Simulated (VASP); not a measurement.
# SnBr2 (P-3m1): band edges, masses and strain, part 5 of 11

The runs below take SnBr2 at its given cell and follow the band edges through several levels. The start is a computed cell from the Materials Project.

VASP 6.6.1, plane waves and PAW; the level of theory is named at each step.

So far, least gap on mesh and path (eV): step 3 (bands on a dense mesh, PBEsol) 1.75; step 5 (bands with spin-orbit coupling, PBEsol, spin-orbit coupling) 1.70.

### Step 7. Dielectric tensor, Born charges and zone-centre modes (continued)

Level of this step: PBEsol; plane waves and PAW (Sn_d, Br) (VASP).

Parts of OUTCAR (step 7):

```text
   k-points           NKPTS =     72   k-points in BZ     NKDIM =     72   number of bands    NBANDS=     20

   NELECT =      28.0000    total number of electrons

  Total       -0.2704644     -0.2704644     -0.0917799     -0.0000000      0.0000000      0.0000000
  in kB       -4.0686919     -4.0686919     -1.3806780     -0.0000000      0.0000000      0.0000000
  external PRESSURE =      -3.1726873 kB  Pullay stress =       0.0000000 kB

 POSITION                                       TOTAL-FORCE (eV/Angst)
 -----------------------------------------------------------------------------------
      0.00000      0.00000      3.27995        -0.000000      0.000000      0.000000
      2.16490      1.24991      1.64332        -0.000000     -0.000000     -0.000041
     -0.00000      2.49982      4.91658         0.000000      0.000000      0.000041
 -----------------------------------------------------------------------------------
    total drift:                               -0.000000     -0.000000      0.000000

 MACROSCOPIC STATIC DIELECTRIC TENSOR (including local field effects in DFT)
 ------------------------------------------------------
           5.692811     0.000000     0.000000
           0.000000     5.692811    -0.000000
           0.000000    -0.000000     3.665696
 ------------------------------------------------------

 PIEZOELECTRIC TENSOR (including local field effects)  for field in x, y, z        (C/m^2)
          XX          YY          ZZ          XY          YZ          ZX
  --------------------------------------------------------------------------------
  x     0.00000     0.00000     0.00000     0.00000     0.00000     0.00000
  y     0.00000     0.00000     0.00000     0.00000     0.00000     0.00000
  z     0.00000     0.00000     0.00000     0.00000     0.00000     0.00000

 BORN EFFECTIVE CHARGES (including local field effects) (in |e|, cummulative output)
 ---------------------------------------------------------------------------------
 ion    1
    1     4.27981     0.00000     0.00000
    2     0.00000     4.27981     0.00000
    3     0.00000    -0.00000     1.46957
 ion    2
    1    -2.13991     0.00000     0.00000
    2     0.00000    -2.13991     0.00000
    3     0.00000     0.00000    -0.73478
 ion    3
    1    -2.13991     0.00000     0.00000
    2     0.00000    -2.13991     0.00000
    3     0.00000    -0.00000    -0.73478

 Eigenvectors and eigenvalues of the dynamical matrix
 ----------------------------------------------------

   1 f  =    4.401791 THz    27.657270 2PiTHz  146.827951 cm-1    18.204338 meV
             X         Y         Z           dx          dy          dz
      0.000000  0.000000  3.279952     0.000000    0.000000   -0.753136
      2.164905  1.249908  1.643321     0.000000    0.000000    0.465181
     -0.000000  2.499817  4.916584    -0.000000   -0.000000    0.465181

   2 f  =    3.419832 THz    21.487437 2PiTHz  114.073313 cm-1    14.143282 meV
             X         Y         Z           dx          dy          dz
      0.000000  0.000000  3.279952     0.000000    0.000000    0.000000
      2.164905  1.249908  1.643321     0.000000    0.000000    0.707107
     -0.000000  2.499817  4.916584    -0.000000   -0.000000   -0.707107

   3 f  =    2.874703 THz    18.062294 2PiTHz   95.889783 cm-1    11.888813 meV
             X         Y         Z           dx          dy          dz
      0.000000  0.000000  3.279952     0.000000   -0.000000   -0.000000
      2.164905  1.249908  1.643321    -0.707107    0.000001    0.000000
     -0.000000  2.499817  4.916584     0.707107   -0.000001    0.000000

   4 f  =    2.874703 THz    18.062294 2PiTHz   95.889783 cm-1    11.888813 meV
             X         Y         Z           dx          dy          dz
      0.000000  0.000000  3.279952    -0.000000    0.000000   -0.000000
      2.164905  1.249908  1.643321     0.000001    0.707107   -0.000000
     -0.000000  2.499817  4.916584    -0.000001   -0.707107    0.000000

   5 f  =    1.789020 THz    11.240747 2PiTHz   59.675297 cm-1     7.398791 meV
             X         Y         Z           dx          dy          dz
      0.000000  0.000000  3.279952    -0.768216   -0.000000   -0.000000
      2.164905  1.249908  1.643321     0.452683    0.000000    0.000000
     -0.000000  2.499817  4.916584     0.452683    0.000000   -0.000000

   6 f  =    1.789020 THz    11.240747 2PiTHz   59.675297 cm-1     7.398791 meV
             X         Y         Z           dx          dy          dz
      0.000000  0.000000  3.279952    -0.000000    0.768216   -0.000000
      2.164905  1.249908  1.643321     0.000000   -0.452683   -0.000000
     -0.000000  2.499817  4.916584     0.000000   -0.452683   -0.000000

   7 f/i=    0.029195 THz     0.183441 2PiTHz    0.973856 cm-1     0.120743 meV
             X         Y         Z           dx          dy          dz
      0.000000  0.000000  3.279952    -0.000000    0.000000    0.657865
      2.164905  1.249908  1.643321    -0.000000    0.000000    0.532547
     -0.000000  2.499817  4.916584    -0.000000    0.000000    0.532547

   8 f/i=    0.029704 THz     0.186634 2PiTHz    0.990810 cm-1     0.122845 meV
             X         Y         Z           dx          dy          dz
      0.000000  0.000000  3.279952    -0.000157    0.640190   -0.000000
      2.164905  1.249908  1.643321    -0.000133    0.543211   -0.000000
     -0.000000  2.499817  4.916584    -0.000133    0.543211   -0.000000

   9 f/i=    0.029704 THz     0.186634 2PiTHz    0.990810 cm-1     0.122845 meV
             X         Y         Z           dx          dy          dz
      0.000000  0.000000  3.279952    -0.640190   -0.000157   -0.000000
      2.164905  1.249908  1.643321    -0.543211   -0.000133   -0.000000
     -0.000000  2.499817  4.916584    -0.543211   -0.000133   -0.000000

 MACROSCOPIC STATIC DIELECTRIC TENSOR IONIC CONTRIBUTION
 ------------------------------------------------------
          34.665000     0.000000     0.000000
           0.000000    34.665000    -0.000000
           0.000000    -0.000000     0.681174
 ------------------------------------------------------

 ELASTIC MODULI CONTR FROM IONIC RELAXATION (kBar)
 Direction    XX          YY          ZZ          XY          YZ          ZX
 --------------------------------------------------------------------------------
 XX        -256.0053   -128.0338   -228.1060      0.0000    118.1925     -0.0000
 YY        -128.0338   -256.0053   -228.1059      0.0000   -118.1925     -0.0000
 ZZ        -228.1060   -228.1059   -270.9741      0.0000     -0.0000     -0.0000
 XY           0.0000      0.0000      0.0000    -63.9857     -0.0000    109.2011
 YZ         118.1925   -118.1925     -0.0000     -0.0000   -218.3218      0.0000
 ZX          -0.0000     -0.0000     -0.0000    109.2011      0.0000   -186.3679
 --------------------------------------------------------------------------------

 PIEZOELECTRIC TENSOR IONIC CONTR  for field in x, y, z        (C/m^2)
          XX          YY          ZZ          XY          YZ          ZX
  --------------------------------------------------------------------------------
  x    -0.00000     0.00000     0.00000     0.00000     0.00000    -0.00000
  y    -0.00000     0.00000     0.00000    -0.00000     0.00000     0.00000
  z    -0.00000    -0.00000    -0.00000    -0.00000    -0.00000     0.00000

[... 8 parts as in an earlier step ...]

[... 2 further parts left out ...]
```

Energies printed during the response cycles are not total energies of the cell. The dielectric response converges more slowly with the mesh than energies do, so tensor and charges may still move on a finer one.

This step gave:

| Property | Result |
| --- | --- |
| bands | 20 |
| irreducible k-points | 72 |
| pressure of the cell | -0.3173 GPa |
| largest force of the cell | 4.07e-5 eV/Å |
| Fermi energy | 1.403 eV |
| valence top at k | 0.3, 0.3, 0.5 |
| gap on the k-mesh | 1.786 eV |

Electronic dielectric tensor with local fields:

```
5.69 0.00 0.00
0.00 5.69 0.00
0.00 0.00 3.67
```

Ionic part of the static dielectric tensor:

```
34.66  0.00  0.00
 0.00 34.66  0.00
 0.00  0.00  0.68
```

Born effective charge (e), principal values of the symmetric part by kind of site:

```csv
atom,atoms with these values,low,middle,high,mean
Sn1,1,1.47,4.28,4.28,3.34
Br2,2,-2.14,-2.14,-0.73,-1.67
```

In full for Br2:

```
-2.14  0.00  0.00
 0.00 -2.14  0.00
 0.00  0.00 -0.73
```

Infrared lines, with heights relative to the strongest:

```
position (cm⁻¹)  lines merged  squared mode dipole, relative
             60             2                            100
             96             2                            0.0
            114             1                            0.0
            147             1                            5.9
```

Transverse limit, no LO-TO splitting. The modes at Γ (shares of kinetic energy by element, %):

```
mode  frequency (cm⁻¹)  symmetry      IR  Sn %  Br %
   1              -1.0  acoustic  7.4e-5    41    59
   2              -1.0  acoustic  7.4e-5    41    59
   3              -1.0  acoustic  1.4e-6    43    57
   4              59.7        Eu    0.27    59    41
   5              59.7        Eu    0.27    59    41
   6              95.9        Eg       0     0   100
   7              95.9        Eg       0     0   100
   8             114.1       A1g       0     0   100
   9             146.8       A2u   0.032    57    43
```

Displacements in mode 4 (59.7 cm⁻¹), the largest set to 1:
```
Sn1  0.00  1.00  0.00
Br2  0.00 -0.72  0.00
Br3  0.00 -0.72  0.00
```

Displacements in mode 8 (114.1 cm⁻¹), the largest set to 1:
```
Sn1  0.00  0.00  0.00
Br2  0.00  0.00  1.00
Br3  0.00  0.00 -1.00
```

### Step 8. Bands on the mesh of the strain series

The unstrained gap is taken on the mesh of the strained cells, so that mesh errors cancel.

INCAR

```
SYSTEM = SnBr2
PREC = Accurate
ENCUT = 400
EDIFF = 1E-06
NELM = 100
ISMEAR = 0
SIGMA = 0.02
LREAL = .FALSE.
ALGO = Normal
GGA = PS
NBANDS = 27
LORBIT = 11
LWAVE = .FALSE.
LCHARG = .FALSE.
KPAR = 4
ISIF = 2
```

POSCAR

```
SnBr2
1.0
    4.3298098040      0.0000000000      0.0000000000
   -2.1649049020      3.7497252830      0.0000000000
    0.0000000000      0.0000000000      6.5599050000
Sn Br
1 2
Direct
    0.0000000000      0.0000000000      0.5000000000
    0.6666666670      0.3333333330      0.2505099440
    0.3333333330      0.6666666670      0.7494900560
```

KPOINTS

```
Automatic mesh
0
Gamma
8 8 4
0 0 0
```

KPOINTS_OPT

```
Line mode
16
Line-mode
Reciprocal
  0.00000000   0.00000000   0.00000000 GAMMA
  0.50000000   0.00000000   0.00000000 M

  0.50000000   0.00000000   0.00000000 M
  0.33333333   0.33333333   0.00000000 K

  0.33333333   0.33333333   0.00000000 K
  0.00000000   0.00000000   0.00000000 GAMMA

  0.00000000   0.00000000   0.00000000 GAMMA
  0.00000000   0.00000000   0.50000000 A

  0.00000000   0.00000000   0.50000000 A
  0.50000000   0.00000000   0.50000000 L

  0.50000000   0.00000000   0.50000000 L
  0.33333333   0.33333333   0.50000000 H

  0.33333333   0.33333333   0.50000000 H
  0.00000000   0.00000000   0.50000000 A

  0.50000000   0.00000000   0.50000000 L
  0.50000000   0.00000000   0.00000000 M

  0.33333333   0.33333333   0.00000000 K
  0.33333333   0.33333333   0.50000000 H
```

PAW data sets: Sn_d and Br (PBE family, release 64).

Run with:

```
$ mpirun -np 4 vasp_std
```

Log:

```text
[... set-up lines as in an earlier step ...]
 entering main loop
       N       E                     dE             d eps       ncg     rms          rms(c)
DAV:   1     0.224282345221E+03    0.22428E+03   -0.10831E+04  1946   0.933E+02
DAV:   2     0.204060059926E+02   -0.20388E+03   -0.18916E+03  2022   0.284E+02
DAV:   3    -0.939533894791E+01   -0.29801E+02   -0.29358E+02  2322   0.992E+01
DAV:   4    -0.103958865414E+02   -0.10005E+01   -0.99927E+00  2318   0.208E+01
DAV:   5    -0.104165616248E+02   -0.20675E-01   -0.20673E-01  2523   0.306E+00    0.470E+00
DAV:   6    -0.101530335769E+02    0.26353E+00   -0.54191E-01  2703   0.370E+00    0.266E+00
DAV:   7    -0.101442574339E+02    0.87761E-02   -0.16121E-01  2133   0.152E+00    0.993E-01
DAV:   8    -0.101456561437E+02   -0.13987E-02   -0.19582E-02  2237   0.915E-01    0.136E-01
DAV:   9    -0.101456634890E+02   -0.73453E-05   -0.23806E-03  2364   0.285E-01    0.784E-02
DAV:  10    -0.101457833614E+02   -0.11987E-03   -0.26714E-04  2124   0.789E-02    0.402E-02
DAV:  11    -0.101458247699E+02   -0.41408E-04   -0.84542E-05  2194   0.502E-02    0.105E-02
DAV:  12    -0.101458244892E+02    0.28066E-06   -0.87170E-06  2343   0.165E-02
   1 F= -.10145824E+02 E0= -.10145824E+02  d E =-.129461E-16
 Start KPOINTS_OPT (optional k-point list driver)
k-point batch [1-35\144]
       N       E                     dE             ncg
DAV:   1    -0.119331450996E+04   -0.20706E+05     1923
DAV:   2    -0.825422897492E+04   -0.70609E+04     1997
DAV:   3    -0.929357569219E+04   -0.10393E+04     2314
DAV:   4    -0.932937515737E+04   -0.35799E+02     2280
DAV:   5    -0.933010339098E+04   -0.72823E+00     2661
DAV:   6    -0.933012343094E+04   -0.20040E-01     2332
DAV:   7    -0.933012482084E+04   -0.13899E-02     2951
DAV:   8    -0.933012482752E+04   -0.66786E-05     1975
DAV:   9    -0.933012482775E+04   -0.22628E-06     1832
[...]
k-point batch [141-144\144]
       N       E                     dE             ncg
DAV:   1     0.210253692891E+05   -0.32298E+04      230
DAV:   2     0.202133253063E+05   -0.81204E+03      235
DAV:   3     0.200953128201E+05   -0.11801E+03      258
DAV:   4     0.200914603064E+05   -0.38525E+01      272
DAV:   5     0.200913808947E+05   -0.79412E-01      280
DAV:   6     0.200913780678E+05   -0.28269E-02      280
DAV:   7     0.200913778734E+05   -0.19443E-03      328
DAV:   8     0.200913778728E+05   -0.60385E-06      248
```

It took 22 s on 4 MPI ranks of Intel Xeon 6975P-C (Granite Rapids), shared host; peak memory 0.97 GiB; 84 s of CPU time.

From OUTCAR (step 8):

```text
   k-points           NKPTS =     35   k-points in BZ     NKDIM =     35   number of bands    NBANDS=     27

   NELECT =      28.0000    total number of electrons

 E-fermi :   1.3039

 k-point     2 :       0.1250    0.0000    0.0000
  band No.  band energies     occupation
    ...
     10      -0.8943      2.00000
     11      -0.8114      2.00000
     12      -0.4074      2.00000
     13      -0.1446      2.00000
     14       0.6457      2.00000
     15       3.6263      0.00000
     16       4.4401      0.00000
     17       4.8629      0.00000
     18       8.3578      0.00000
     19       8.6360      0.00000
    ...

  Total       -0.2703409     -0.2703409     -0.0909927      0.0000000      0.0000000      0.0000000
  in kB       -4.0668343     -4.0668343     -1.3688353      0.0000000      0.0000000      0.0000000
  external PRESSURE =      -3.1675013 kB  Pullay stress =       0.0000000 kB

 POSITION                                       TOTAL-FORCE (eV/Angst)
 -----------------------------------------------------------------------------------
      0.00000      0.00000      3.27995        -0.000000      0.000000      0.000000
      2.16490      1.24991      1.64332         0.000000      0.000000      0.000574
     -0.00000      2.49982      4.91658        -0.000000     -0.000000     -0.000574
 -----------------------------------------------------------------------------------
    total drift:                               -0.000000     -0.000000      0.000000

  FREE ENERGIE OF THE ION-ELECTRON SYSTEM (eV)
  ---------------------------------------------------
  free  energy   TOTEN  =       -10.1458244892 eV

  energy  without entropy=      -10.1458244892  energy(sigma->0) =      -10.14582449

[... 10 parts as in an earlier step ...]

[... 6 further parts left out ...]
```

Numbers from this step:

```yaml
scf_cycles: 12
bands: 27
irreducible_k_points: 35
free_energy_toten: -10.15 eV
fermi_energy: 1.304 eV
pressure: -0.3168 GPa
least_gap_on_mesh_and_path: 1.752 eV
least_direct_gap_on_mesh_and_path: 2.056 eV
valence_top_at_k: 0.3333, 0.3333, 0.5
```

The electronic bands at the labelled points (eV, zero at the valence-band top; v1 is the highest filled band, c1 the lowest empty one):

| point | v4 | v3 | v2 | v1 | c1 | c2 | c3 | c4 |
| --- | --- | --- | --- | --- | --- | --- | --- | --- |
| Γ | -1.83 | -1.83 | -1.40 | -1.18 | 1.98 | 3.47 | 3.47 | 6.62 |
| 0.47 of the way | -2.46 | -1.63 | -1.50 | -0.29 | 2.58 | 3.46 | 3.81 | 6.47 |
| M | -2.82 | -1.90 | -1.67 | -0.50 | 2.71 | 4.02 | 4.67 | 5.58 |
| 0.47 of the way | -2.80 | -1.98 | -1.93 | -0.39 | 3.27 | 4.08 | 4.60 | 5.92 |
| K | -2.95 | -2.10 | -2.10 | -0.34 | 4.14 | 4.14 | 4.41 | 6.69 |
| 0.53 of the way | -2.08 | -2.03 | -1.50 | -0.22 | 3.08 | 3.17 | 3.99 | 6.56 |
| Γ | -1.83 | -1.83 | -1.40 | -1.18 | 1.98 | 3.47 | 3.47 | 6.62 |
| 0.47 of the way | -1.92 | -1.77 | -1.77 | -0.65 | 1.88 | 3.42 | 3.42 | 6.90 |
| A | -1.95 | -1.73 | -1.73 | -0.30 | 1.75 | 3.35 | 3.35 | 7.48 |
| 0.47 of the way | -2.18 | -2.02 | -1.76 | -0.35 | 2.70 | 3.79 | 3.84 | 6.56 |
| L | -2.39 | -1.87 | -1.81 | -0.65 | 2.93 | 4.17 | 4.27 | 6.19 |
| 0.47 of the way | -2.75 | -1.73 | -1.63 | -0.32 | 3.23 | 3.91 | 4.21 | 6.65 |
| H | -3.18 | -1.59 | -1.59 | 0.00 | 3.55 | 3.55 | 4.29 | 7.72 |
| 0.53 of the way | -2.27 | -1.86 | -1.80 | -0.27 | 2.94 | 3.63 | 4.04 | 6.60 |
| A | -1.95 | -1.73 | -1.73 | -0.30 | 1.75 | 3.35 | 3.35 | 7.48 |
| jump to L | -2.39 | -1.87 | -1.81 | -0.65 | 2.93 | 4.17 | 4.27 | 6.19 |
| 0.53 of the way | -2.67 | -1.76 | -1.76 | -0.62 | 2.82 | 4.13 | 4.43 | 5.84 |
| M | -2.82 | -1.90 | -1.67 | -0.50 | 2.71 | 4.02 | 4.67 | 5.58 |
| jump to K | -2.95 | -2.10 | -2.10 | -0.34 | 4.14 | 4.14 | 4.41 | 6.69 |
| 0.53 of the way | -3.08 | -1.80 | -1.80 | -0.15 | 3.81 | 3.81 | 4.35 | 7.06 |
| H | -3.18 | -1.59 | -1.59 | 0.00 | 3.55 | 3.55 | 4.29 | 7.72 |

Of the projections kept (Sn, Br), the largest for each band there; the rest of the weight can lie on other orbitals:

```csv
point,v4,v3,v2,v1,c1,c2,c3,c4
Γ,Br 0.97,Br 0.97,Br 0.95,Br 0.68,Sn 0.78,Sn 0.80,Sn 0.80,Br 0.55
M,Br 0.87,Br 0.96,Br 0.97,Br 0.67,Sn 0.66,Sn 0.68,Sn 0.53,Br 0.63
K,Br 0.81,Br 0.98,Br 0.98,Br 0.68,Sn 0.52,Sn 0.52,Sn 0.61,Br 0.77
Γ,Br 0.97,Br 0.97,Br 0.95,Br 0.68,Sn 0.78,Sn 0.80,Sn 0.80,Br 0.55
A,Br 0.91,Br 0.97,Br 0.97,Br 0.72,Sn 0.81,Sn 0.82,Sn 0.82,Br 0.61
L,Br 0.85,Br 0.97,Br 0.95,Br 0.67,Sn 0.54,Sn 0.64,Sn 0.65,Br 0.58
```

The value for the least gap on mesh and path stays at 1.75 eV, as in step 3 (changed since: k-mesh 8×8×4 and points per path segment 16).

(Continued in part 6 of 11.)

[Lines on the potential files, build, host, timing and source positions are cut from VASP's logs without a mark.]

[Logs are printed without paths, hosts, clocks, repeated set-up lines and the standing remarks that a program may print on its own settings, such as how far it seeks lower states.]

[Hosts, paths, dates, database ids (printed as entryN), source tags and the programs' standing remarks are cut or masked in the printed files.]

[In band tables of VASP the shares of atoms and orbitals are scaled to a sum of 1 inside the atoms' spheres.]

[Gaps and slopes under strain along one axis are those of the sampled path and mesh points; where strain splits equal valleys, another of them can be the edge.]
